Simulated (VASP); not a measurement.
**H2O on the (1 1 1) face of CdS**

Wanted: the adsorption energy and geometry of H2O on the (1 1 1) face of CdS. The molecule starts over a hollow site, flat. The start is a cell from a database of measured crystal structures.

Program: VASP 6.6.1. Level of theory: PBE; plane waves and PAW (S, Cd), in the first sound run; inputs show where later runs differ. Results are calculated unless marked as measured.

The database entry behind the starting cell differs from later determinations by our own check (0.1 to 0.3 % short, probably kX units), so it need not match the best structure at ambient conditions.

## (1) The structure

The cell holds 16 atoms: 8 S and 8 Cd. Its edges and angles: a = 8.231 Å, b = 8.231 Å, c = 22.200 Å, α = 90.0°, β = 90.0°, γ = 120.0°. It derives from CdS. the (1 1 1) slab of CdS, cut from the database cell. Vacuum lies along c.

## (2) Surface relaxation

The free atoms relax, while those held by selective dynamics keep their cut positions.

Input file INCAR:

```
SYSTEM = CdS
PREC = Normal
ENCUT = 400
EDIFF = 1E-05
NELM = 120
ISMEAR = 0
SIGMA = 0.05
LREAL = Auto
ALGO = Fast
GGA = PE
NBANDS = 89
LORBIT = 11
LWAVE = .FALSE.
LCHARG = .FALSE.
NCORE = 4
IBRION = 2
NSW = 40
ISIF = 2
EDIFFG = -0.03
POTIM = 0.4
MAXMIX = 40
IDIPOL = 3
LDIPOL = .TRUE.
DIPOL = 0.5 0.5 0.463
```

Input file POSCAR:

```
CdS
1.0
    8.2307229330      0.0000000000      0.0000000000
   -4.1153614665      7.1280151515      0.0000000000
    0.0000000000      0.0000000000     22.2002232084
S Cd
8 8
Selective dynamics
Direct
    0.5000000000      0.0000000000      0.3680143200  F F F
    0.5000000000      0.5000000000      0.3680143200  F F F
    0.0000000000      0.0000000000      0.3680143200  F F F
    0.0000000000      0.5000000000      0.3680143200  F F F
    0.6666666700      0.8333333300      0.5193721900  T T T
    0.6666666700      0.3333333300      0.5193721900  T T T
    0.1666666700      0.8333333300      0.5193721900  T T T
    0.1666666700      0.3333333300      0.5193721900  T T T
    0.1666666700      0.8333333300      0.4058537900  F F F
    0.1666666700      0.3333333300      0.4058537900  F F F
    0.6666666700      0.8333333300      0.4058537900  F F F
    0.6666666700      0.3333333300      0.4058537900  F F F
    0.3333333300      0.6666666700      0.5572116600  T T T
    0.3333333300      0.1666666700      0.5572116600  T T T
    0.8333333300      0.6666666700      0.5572116600  T T T
    0.8333333300      0.1666666700      0.5572116600  T T T
```

Input file KPOINTS:

```
Automatic mesh
0
Gamma
2 2 1
0 0 0
```

Potentials, in the order of the species: S and Cd (PBE family, release 64).

Started as:

```bash
$ mpirun -np 4 vasp_std
```

Output:

```text
[banner, memory and clock lines left out]
running    4 mpi-ranks, on    1 nodes
 distrk:  each k-point on    4 cores,    1 groups
 distr:  one band on    4 cores,    1 groups

 POSCAR found type information on POSCAR S Cd
 POSCAR found :  2 types and      16 ions
 LDA part: xc-table for (Slater+PW92), standard interpolation
 POSCAR, INCAR and KPOINTS ok, starting setup
 FFT: planning ... GRIDC
 FFT: planning ... GRID_SOFT
 FFT: planning ... GRID
 WAVECAR not read
 entering main loop
       N       E                     dE             d eps       ncg     rms          rms(c)
DAV:   1     0.108346209415E+04    0.10835E+04   -0.47993E+04   356   0.102E+03
DAV:   2     0.753534994470E+02   -0.10081E+04   -0.96927E+03   454   0.279E+02
DAV:   3    -0.468052943132E+02   -0.12216E+03   -0.12076E+03   400   0.948E+01
DAV:   4    -0.513608560085E+02   -0.45556E+01   -0.45341E+01   407   0.181E+01
DAV:   5    -0.514938832357E+02   -0.13303E+00   -0.13297E+00   423   0.296E+00    0.221E+01
RMM:   6    -0.432560487264E+02    0.82378E+01   -0.15259E+01   356   0.927E+00    0.188E+01
RMM:   7    -0.435149664493E+02   -0.25892E+00   -0.38662E+00   359   0.442E+00    0.843E+00
RMM:   8    -0.447337940257E+02   -0.12188E+01   -0.28197E+00   358   0.349E+00    0.709E+00
RMM:   9    -0.435811567560E+02    0.11526E+01   -0.38319E-01   356   0.179E+00    0.226E+00
RMM:  10    -0.432124878338E+02    0.36867E+00   -0.67032E-01   368   0.137E+00    0.949E-01
RMM:  11    -0.432355859740E+02   -0.23098E-01   -0.80655E-02   356   0.661E-01    0.954E-01
RMM:  12    -0.432189327642E+02    0.16653E-01   -0.14524E-02   362   0.278E-01    0.666E-01
RMM:  13    -0.432090689533E+02    0.98638E-02   -0.12315E-02   369   0.237E-01    0.291E-01
RMM:  14    -0.432106051195E+02   -0.15362E-02   -0.33360E-03   376   0.142E-01    0.316E-01
RMM:  15    -0.432112516467E+02   -0.64653E-03   -0.39161E-03   358   0.138E-01    0.353E-01
RMM:  16    -0.432096038002E+02    0.16478E-02   -0.48992E-04   356   0.653E-02    0.126E-01
RMM:  17    -0.432097955982E+02   -0.19180E-03   -0.57666E-04   351   0.485E-02    0.102E-01
RMM:  18    -0.432100104799E+02   -0.21488E-03   -0.33954E-04   331   0.428E-02    0.593E-02
RMM:  19    -0.432100596336E+02   -0.49154E-04   -0.58491E-05   264   0.190E-02    0.325E-02
RMM:  20    -0.432102588077E+02   -0.19917E-03   -0.73787E-05   280   0.150E-02    0.582E-02
RMM:  21    -0.432102838263E+02   -0.25019E-04   -0.10218E-05   214   0.708E-03    0.437E-02
RMM:  22    -0.432102687365E+02    0.15090E-04   -0.72710E-06   182   0.520E-03    0.182E-02
RMM:  23    -0.432102822555E+02   -0.13519E-04   -0.64385E-06   200   0.466E-03    0.484E-03
RMM:  24    -0.432102872870E+02   -0.50315E-05   -0.20299E-06   133   0.281E-03
   1 F= -.43210287E+02 E0= -.43200897E+02  d E =-.432103E+02
 curvature:   0.00 expect dE= 0.000E+00 dE for cont linesearch  0.000E+00
 trial: gam= 0.00000 g(F)=  0.353E+00 g(S)=  0.000E+00 ort = 0.000E+00 (trialstep = 0.100E+01)
 search vector abs. value=  0.353E+00
 bond charge predicted
       N       E                     dE             d eps       ncg     rms          rms(c)
DAV:   1    -0.434372167555E+02   -0.22693E+00   -0.28614E+01   384   0.139E+01    0.305E+00
RMM:   2    -0.440616763027E+02   -0.62446E+00   -0.12966E+00   356   0.295E+00    0.411E+00
RMM:   3    -0.441107061657E+02   -0.49030E-01   -0.23068E-01   356   0.135E+00    0.352E+00
RMM:   4    -0.437074827138E+02    0.40322E+00   -0.10766E-01   356   0.906E-01    0.206E+00
RMM:   5    -0.435857371390E+02    0.12175E+00   -0.83214E-02   356   0.545E-01    0.146E+00
RMM:   6    -0.435508049942E+02    0.34932E-01   -0.33113E-02   376   0.328E-01    0.113E+00
RMM:   7    -0.435269984101E+02    0.23807E-01   -0.10695E-02   361   0.213E-01    0.546E-01
RMM:   8    -0.435249557222E+02    0.20427E-02   -0.38777E-03   392   0.129E-01    0.417E-01
RMM:   9    -0.435226371005E+02    0.23186E-02   -0.13457E-03   362   0.736E-02    0.219E-01
RMM:  10    -0.435219172384E+02    0.71986E-03   -0.80412E-04   388   0.519E-02    0.963E-02
RMM:  11    -0.435218779792E+02    0.39259E-04   -0.35041E-04   355   0.394E-02    0.628E-02
RMM:  12    -0.435218973165E+02   -0.19337E-04   -0.66976E-05   286   0.205E-02    0.493E-02
RMM:  13    -0.435218649910E+02    0.32325E-04   -0.17899E-05   228   0.111E-02    0.967E-03
RMM:  14    -0.435218737573E+02   -0.87663E-05   -0.39799E-06   212   0.565E-03
   2 F= -.43521874E+02 E0= -.43512253E+02  d E =-.311586E+00
[...]
3 F= -.44052880E+02 E0= -.44043255E+02  d E =-.842593E+00
[...]
4 F= -.44175346E+02 E0= -.44167696E+02  d E =-.965058E+00
[...]
5 F= -.44176197E+02 E0= -.44168314E+02  d E =-.965910E+00
[...]
6 F= -.44188201E+02 E0= -.44178577E+02  d E =-.977914E+00
[...]
7 F= -.44186191E+02 E0= -.44177225E+02  d E =-.975903E+00
 curvature: -27.67 expect dE=-0.703E-02 dE for cont linesearch -0.661E-02
 ZBRENT: interpolating
 opt :   7.5716  next Energy=   -44.190400 (dE=-0.980E+00)
 bond charge predicted
       N       E                     dE             d eps       ncg     rms          rms(c)
DAV:   1    -0.441314546665E+02    0.54728E-01   -0.25357E+01   360   0.125E+01    0.152E+00
RMM:   2    -0.441864430980E+02   -0.54988E-01   -0.54722E-01   356   0.201E+00    0.195E+00
RMM:   3    -0.441894840473E+02   -0.30409E-02   -0.10364E-01   358   0.883E-01    0.302E-01
RMM:   4    -0.441906315237E+02   -0.11475E-02   -0.21781E-02   378   0.372E-01    0.269E-01
RMM:   5    -0.441905258988E+02    0.10562E-03   -0.26414E-03   359   0.142E-01    0.796E-02
RMM:   6    -0.441905528868E+02   -0.26988E-04   -0.27044E-04   330   0.536E-02    0.628E-02
RMM:   7    -0.441905906097E+02   -0.37723E-04   -0.15955E-04   303   0.324E-02    0.973E-02
RMM:   8    -0.441905722282E+02    0.18381E-04   -0.35446E-05   251   0.157E-02    0.445E-02
RMM:   9    -0.441905766296E+02   -0.44014E-05   -0.48543E-06   187   0.677E-03
   8 F= -.44190577E+02 E0= -.44181079E+02  d E =-.980289E+00
 curvature:  -9.21 expect dE=-0.603E-05 dE for cont linesearch -0.959E-06
 trial: gam= 0.00055 g(F)=  0.655E-06 g(S)=  0.000E+00 ort =-0.192E-03 (trialstep = 0.231E+01)
 search vector abs. value=  0.551E-06
 reached required accuracy - stopping structural energy minimisation
```

Run time: 4.2 min. Hardware: 4 MPI ranks of AMD EPYC 7R43, shared host; peak memory 0.91 GiB; 17 min of CPU time.

The logs omit lines about the potential files and the build; timing stands in the text.

From OUTCAR (step 2):

```text
ion  position               nearest neighbor table
   1  0.500  0.000  0.368-   9 2.52  12 2.52  11 2.52
   2  0.500  0.500  0.368-  10 2.52  11 2.52  12 2.52
   3  0.000  0.000  0.368-  11 2.52  10 2.52   9 2.52
   4  0.000  0.500  0.368-  12 2.52   9 2.52  10 2.52
   5  0.667  0.833  0.519-  11 2.52  15 2.52  13 2.52  16 2.52
   6  0.667  0.333  0.519-  12 2.52  16 2.52  14 2.52  15 2.52
   7  0.167  0.833  0.519-   9 2.52  13 2.52  15 2.52  14 2.52
   8  0.167  0.333  0.519-  10 2.52  14 2.52  16 2.52  13 2.52
   9  0.167  0.833  0.406-   7 2.52   1 2.52   4 2.52   3 2.52
  10  0.167  0.333  0.406-   8 2.52   2 2.52   3 2.52   4 2.52
  11  0.667  0.833  0.406-   5 2.52   3 2.52   2 2.52   1 2.52
  12  0.667  0.333  0.406-   6 2.52   4 2.52   1 2.52   2 2.52
  13  0.333  0.667  0.557-   7 2.52   5 2.52   8 2.52
  14  0.333  0.167  0.557-   8 2.52   6 2.52   7 2.52
  15  0.833  0.667  0.557-   5 2.52   7 2.52   6 2.52
  16  0.833  0.167  0.557-   6 2.52   8 2.52   5 2.52

  LATTYP: Found a hexagonal cell.
 ALAT       =     8.2307229330
 C/A-ratio  =     2.6972385523

 Subroutine GETGRP returns: Found  6 space group operations
 (whereof  6 operations were pure point group operations)

The static configuration has the point symmetry C_3v.

 Found      2 irreducible k-points:

   k-points           NKPTS =      2   k-points in BZ     NKDIM =      2   number of bands    NBANDS=     89

   dimension x,y,z NGX =    40 NGY =   40 NGZ =  112
   dimension x,y,z NGXF=    80 NGYF=   80 NGZF=  224

   ENCUT  =  400.0 eV  29.40 Ry    5.42 a.u.  13.42 13.42 36.20*2*pi/ulx,y,z

   NELECT =     144.0000    total number of electrons

 k-points in reciprocal lattice and weights: Automatic mesh
   0.00000000  0.00000000  0.00000000       0.250
   0.50000000  0.00000000  0.00000000       0.750

 dipolmoment           0.000000      0.000000     -1.109382 electrons x Angstroem

 average (electrostatic) potential at core
       1 -92.9072       2 -92.9072       3 -92.9072       4 -92.9072       5 -95.0484
       6 -95.0484       7 -95.0484       8 -95.0484       9 -43.4202      10 -43.4202
      11 -43.4202      12 -43.4202      13 -45.3959      14 -45.3959      15 -45.3959
      16 -45.3959

 E-fermi :  -2.6663

 k-point     1 :       0.0000    0.0000    0.0000
  band No.  band energies     occupation
    ...
     69      -3.5439      2.00000
     70      -3.5439      2.00000
     71      -2.6860      1.42275
     72      -2.6860      1.42261
     73      -2.6732      1.15464
     74      -0.9904      0.00000
     75      -0.9904      0.00000
     76      -0.9903      0.00000
     77      -0.4529      0.00000
     78      -0.4366      0.00000
    ...

 k-point     2 :       0.5000    0.0000    0.0000
  band No.  band energies     occupation
    ...
     68      -3.6982      2.00000
     69      -3.4311      2.00000
     70      -3.4311      2.00000
     71      -3.2211      2.00000
     72      -3.2211      2.00000
     73      -1.3694      0.00000
     74      -1.3694      0.00000
     75      -0.6294      0.00000
     76      -0.6294      0.00000
     77       0.0559      0.00000
    ...

  Total       12.2078933     12.2078933     -2.6200168     -0.0000000      0.0000000      0.0000000
  in kB       15.0171448     15.0171448     -3.2229289     -0.0000000      0.0000000      0.0000000
  external PRESSURE =       8.9371203 kB  Pullay stress =       0.0000000 kB

  energy-cutoff  :      400.00
  volume of cell :     1302.46
      direct lattice vectors                 reciprocal lattice vectors
     8.230722933  0.000000000  0.000000000     0.121496011  0.070145754  0.000000000
    -4.115361466  7.128015151  0.000000000     0.000000000  0.140291509  0.000000000
     0.000000000  0.000000000 22.200223208     0.000000000  0.000000000  0.045044592

 POSITION                                       TOTAL-FORCE (eV/Angst)
 -----------------------------------------------------------------------------------
      4.11536      0.00000      8.17000        -0.000000     -0.000000      0.643611
      2.05768      3.56401      8.17000         0.000000     -0.000000      0.643611
      0.00000      0.00000      8.17000         0.000000     -0.000000      0.643611
     -2.05768      3.56401      8.17000         0.000000     -0.000000      0.643611
      2.05768      5.94001     11.94446         0.000000      0.000000     -0.000116
      4.11536      2.37601     11.94446        -0.000000     -0.000000     -0.000116
     -2.05768      5.94001     11.94446         0.000000      0.000000     -0.000116
      0.00000      2.37601     11.94446        -0.000000     -0.000000     -0.000116
     -2.05768      5.94001      9.01004        -0.000000     -0.000000     -0.645551
      0.00000      2.37601      9.01004         0.000000      0.000000     -0.645551
      2.05768      5.94001      9.01004         0.000000     -0.000000     -0.645551
      4.11536      2.37601      9.01004         0.000000     -0.000000     -0.645551
     -0.00000      4.75201     12.21738        -0.000000      0.000000      0.002057
      2.05768      1.18800     12.21738         0.000000      0.000000      0.002057
      4.11536      4.75201     12.21738         0.000000      0.000000      0.002057
      6.17304      1.18800     12.21738         0.000000     -0.000000      0.002057
 -----------------------------------------------------------------------------------
    total drift:                               -0.000031      0.000026     -0.044982

  FREE ENERGIE OF THE ION-ELECTRON SYSTEM (eV)
  ---------------------------------------------------
  free  energy   TOTEN  =       -44.1905766296 eV

  energy  without entropy=      -44.1715811553  energy(sigma->0) =      -44.18107889

 reached required accuracy - stopping structural energy minimisation

 vacuum level on the upper side and lower side of the slab         0.234         3.651

 total charge
# of ion       s       p       d       tot
------------------------------------------
    1        1.343   2.326   0.000   3.670
    2        1.343   2.326   0.000   3.670
    3        1.343   2.326   0.000   3.670
    4        1.343   2.326   0.000   3.670
    5        1.332   2.414   0.000   3.746
    6        1.332   2.414   0.000   3.746
    7        1.332   2.414   0.000   3.746
    8        1.332   2.414   0.000   3.746
    9        0.444   0.293   9.546  10.283
   10        0.444   0.293   9.546  10.283
   11        0.444   0.293   9.546  10.283
   12        0.444   0.293   9.546  10.283
   13        0.484   0.339   9.550  10.373
   14        0.484   0.339   9.550  10.373
   15        0.484   0.339   9.550  10.373
   16        0.484   0.339   9.550  10.373
--------------------------------------------------
tot         14.414  21.490  76.383 112.287
```

CONTCAR:

```
CdS
   1.00000000000000
     8.2307229329999991    0.0000000000000000    0.0000000000000000
    -4.1153614664999996    7.1280151514999996    0.0000000000000000
     0.0000000000000000    0.0000000000000000   22.2002232084000006
  S               Cd
     8     8
Selective dynamics
Direct
     0.5000000000000000    0.0000000000000000    0.3680143200000003   F   F   F
     0.5000000000000000    0.5000000000000000    0.3680143200000003   F   F   F
     0.0000000000000000    0.0000000000000000    0.3680143200000003   F   F   F
     0.0000000000000000    0.5000000000000000    0.3680143200000003   F   F   F
     0.6666666699999979    0.8333333300000021    0.5380331469276909   T   T   T
     0.6666666699999979    0.3333333300000021    0.5380331469276909   T   T   T
     0.1666666699999979    0.8333333300000021    0.5380331469276909   T   T   T
     0.1666666699999979    0.3333333300000021    0.5380331469276909   T   T   T
     0.1666666699999979    0.8333333300000021    0.4058537900000019   F   F   F
     0.1666666699999979    0.3333333300000021    0.4058537900000019   F   F   F
     0.6666666699999979    0.8333333300000021    0.4058537900000019   F   F   F
     0.6666666699999979    0.3333333300000021    0.4058537900000019   F   F   F
     0.3333333300000021    0.6666666699999979    0.5503270776675685   T   T   T
     0.3333333300000021    0.1666666699999979    0.5503270776675685   T   T   T
     0.8333333300000021    0.6666666699999979    0.5503270776675685   T   T   T
     0.8333333300000021    0.1666666699999979    0.5503270776675685   T   T   T
```

The run keeps the 6 symmetry operations of its start, so it cannot find a distortion of lower symmetry.

Step by step:

```tsv
step	energy less that of the first step (eV)	largest force (eV/Å)
1	0.0000	1.4177
2	-0.3116	1.0877
3	-0.8426	0.3993
4	-0.9651	0.0549
5	-0.9659	0.0375
6	-0.9779	0.0343
7	-0.9759	0.0403
8	-0.9803	0.0021
```

The atoms that moved most (Å):

```tsv
atom	dx	dy	dz	length
S5	0.000	0.000	0.414	0.414
S6	0.000	0.000	0.414	0.414
S7	0.000	0.000	0.414	0.414
S8	0.000	0.000	0.414	0.414
Cd13	0.000	0.000	-0.153	0.153
Cd14	0.000	0.000	-0.153	0.153
Cd15	0.000	0.000	-0.153	0.153
Cd16	0.000	0.000	-0.153	0.153
```

The relaxed structure:

```cif
data_structure
_symmetry_space_group_name_H-M 'P 1'
_symmetry_Int_Tables_number 1
_cell_length_a 8.2307
_cell_length_b 8.2307
_cell_length_c 22.2002
_cell_angle_alpha 90.000
_cell_angle_beta 90.000
_cell_angle_gamma 120.000
_cell_volume 1302.46
loop_
_atom_site_label
_atom_site_type_symbol
_atom_site_fract_x
_atom_site_fract_y
_atom_site_fract_z
_atom_site_occupancy
S1 S 0.50000 0.00000 0.36801 1
S2 S 0.50000 0.50000 0.36801 1
S3 S 0.00000 0.00000 0.36801 1
S4 S 0.00000 0.50000 0.36801 1
S5 S 0.66667 0.83333 0.53803 1
S6 S 0.66667 0.33333 0.53803 1
S7 S 0.16667 0.83333 0.53803 1
S8 S 0.16667 0.33333 0.53803 1
Cd9 Cd 0.16667 0.83333 0.40585 1
Cd10 Cd 0.16667 0.33333 0.40585 1
Cd11 Cd 0.66667 0.83333 0.40585 1
Cd12 Cd 0.66667 0.33333 0.40585 1
Cd13 Cd 0.33333 0.66667 0.55033 1
Cd14 Cd 0.33333 0.16667 0.55033 1
Cd15 Cd 0.83333 0.66667 0.55033 1
Cd16 Cd 0.83333 0.16667 0.55033 1
```

This step gave:

| Item | Value |
| --- | --- |
| electronic cycles | 129 |
| electrons | 144 |
| free energy (TOTEN) | -44.19 eV |
| energy at zero smearing | -44.18 eV |
| Fermi energy | -2.666 eV |
| metallic | yes |
| dipole moment | 0, 0, -1.109 e·Å |

The run ended after 8 ionic steps, 0.980 eV below its first step, once the forces on the free atoms met EDIFFG = -0.03.

VASP counts the dipole in electrons times Å, so a positive number points the physical dipole along −c.

(Part 1 of 6 ends here.)

[Lines on the potential files, build, host, timing and source positions are cut from VASP's logs without a mark.]

[Logs are printed without paths, hosts, clocks, repeated set-up lines and the standing remarks that a program may print on its own settings, such as how far it seeks lower states.]

[Hosts, paths, dates, database ids (printed as entryN), source tags and the programs' standing remarks are cut or masked in the printed files.]

[Runs that stopped without an error message from VASP are left out.]

[In band tables of VASP the shares of atoms and orbitals are scaled to a sum of 1 inside the atoms' spheres.]
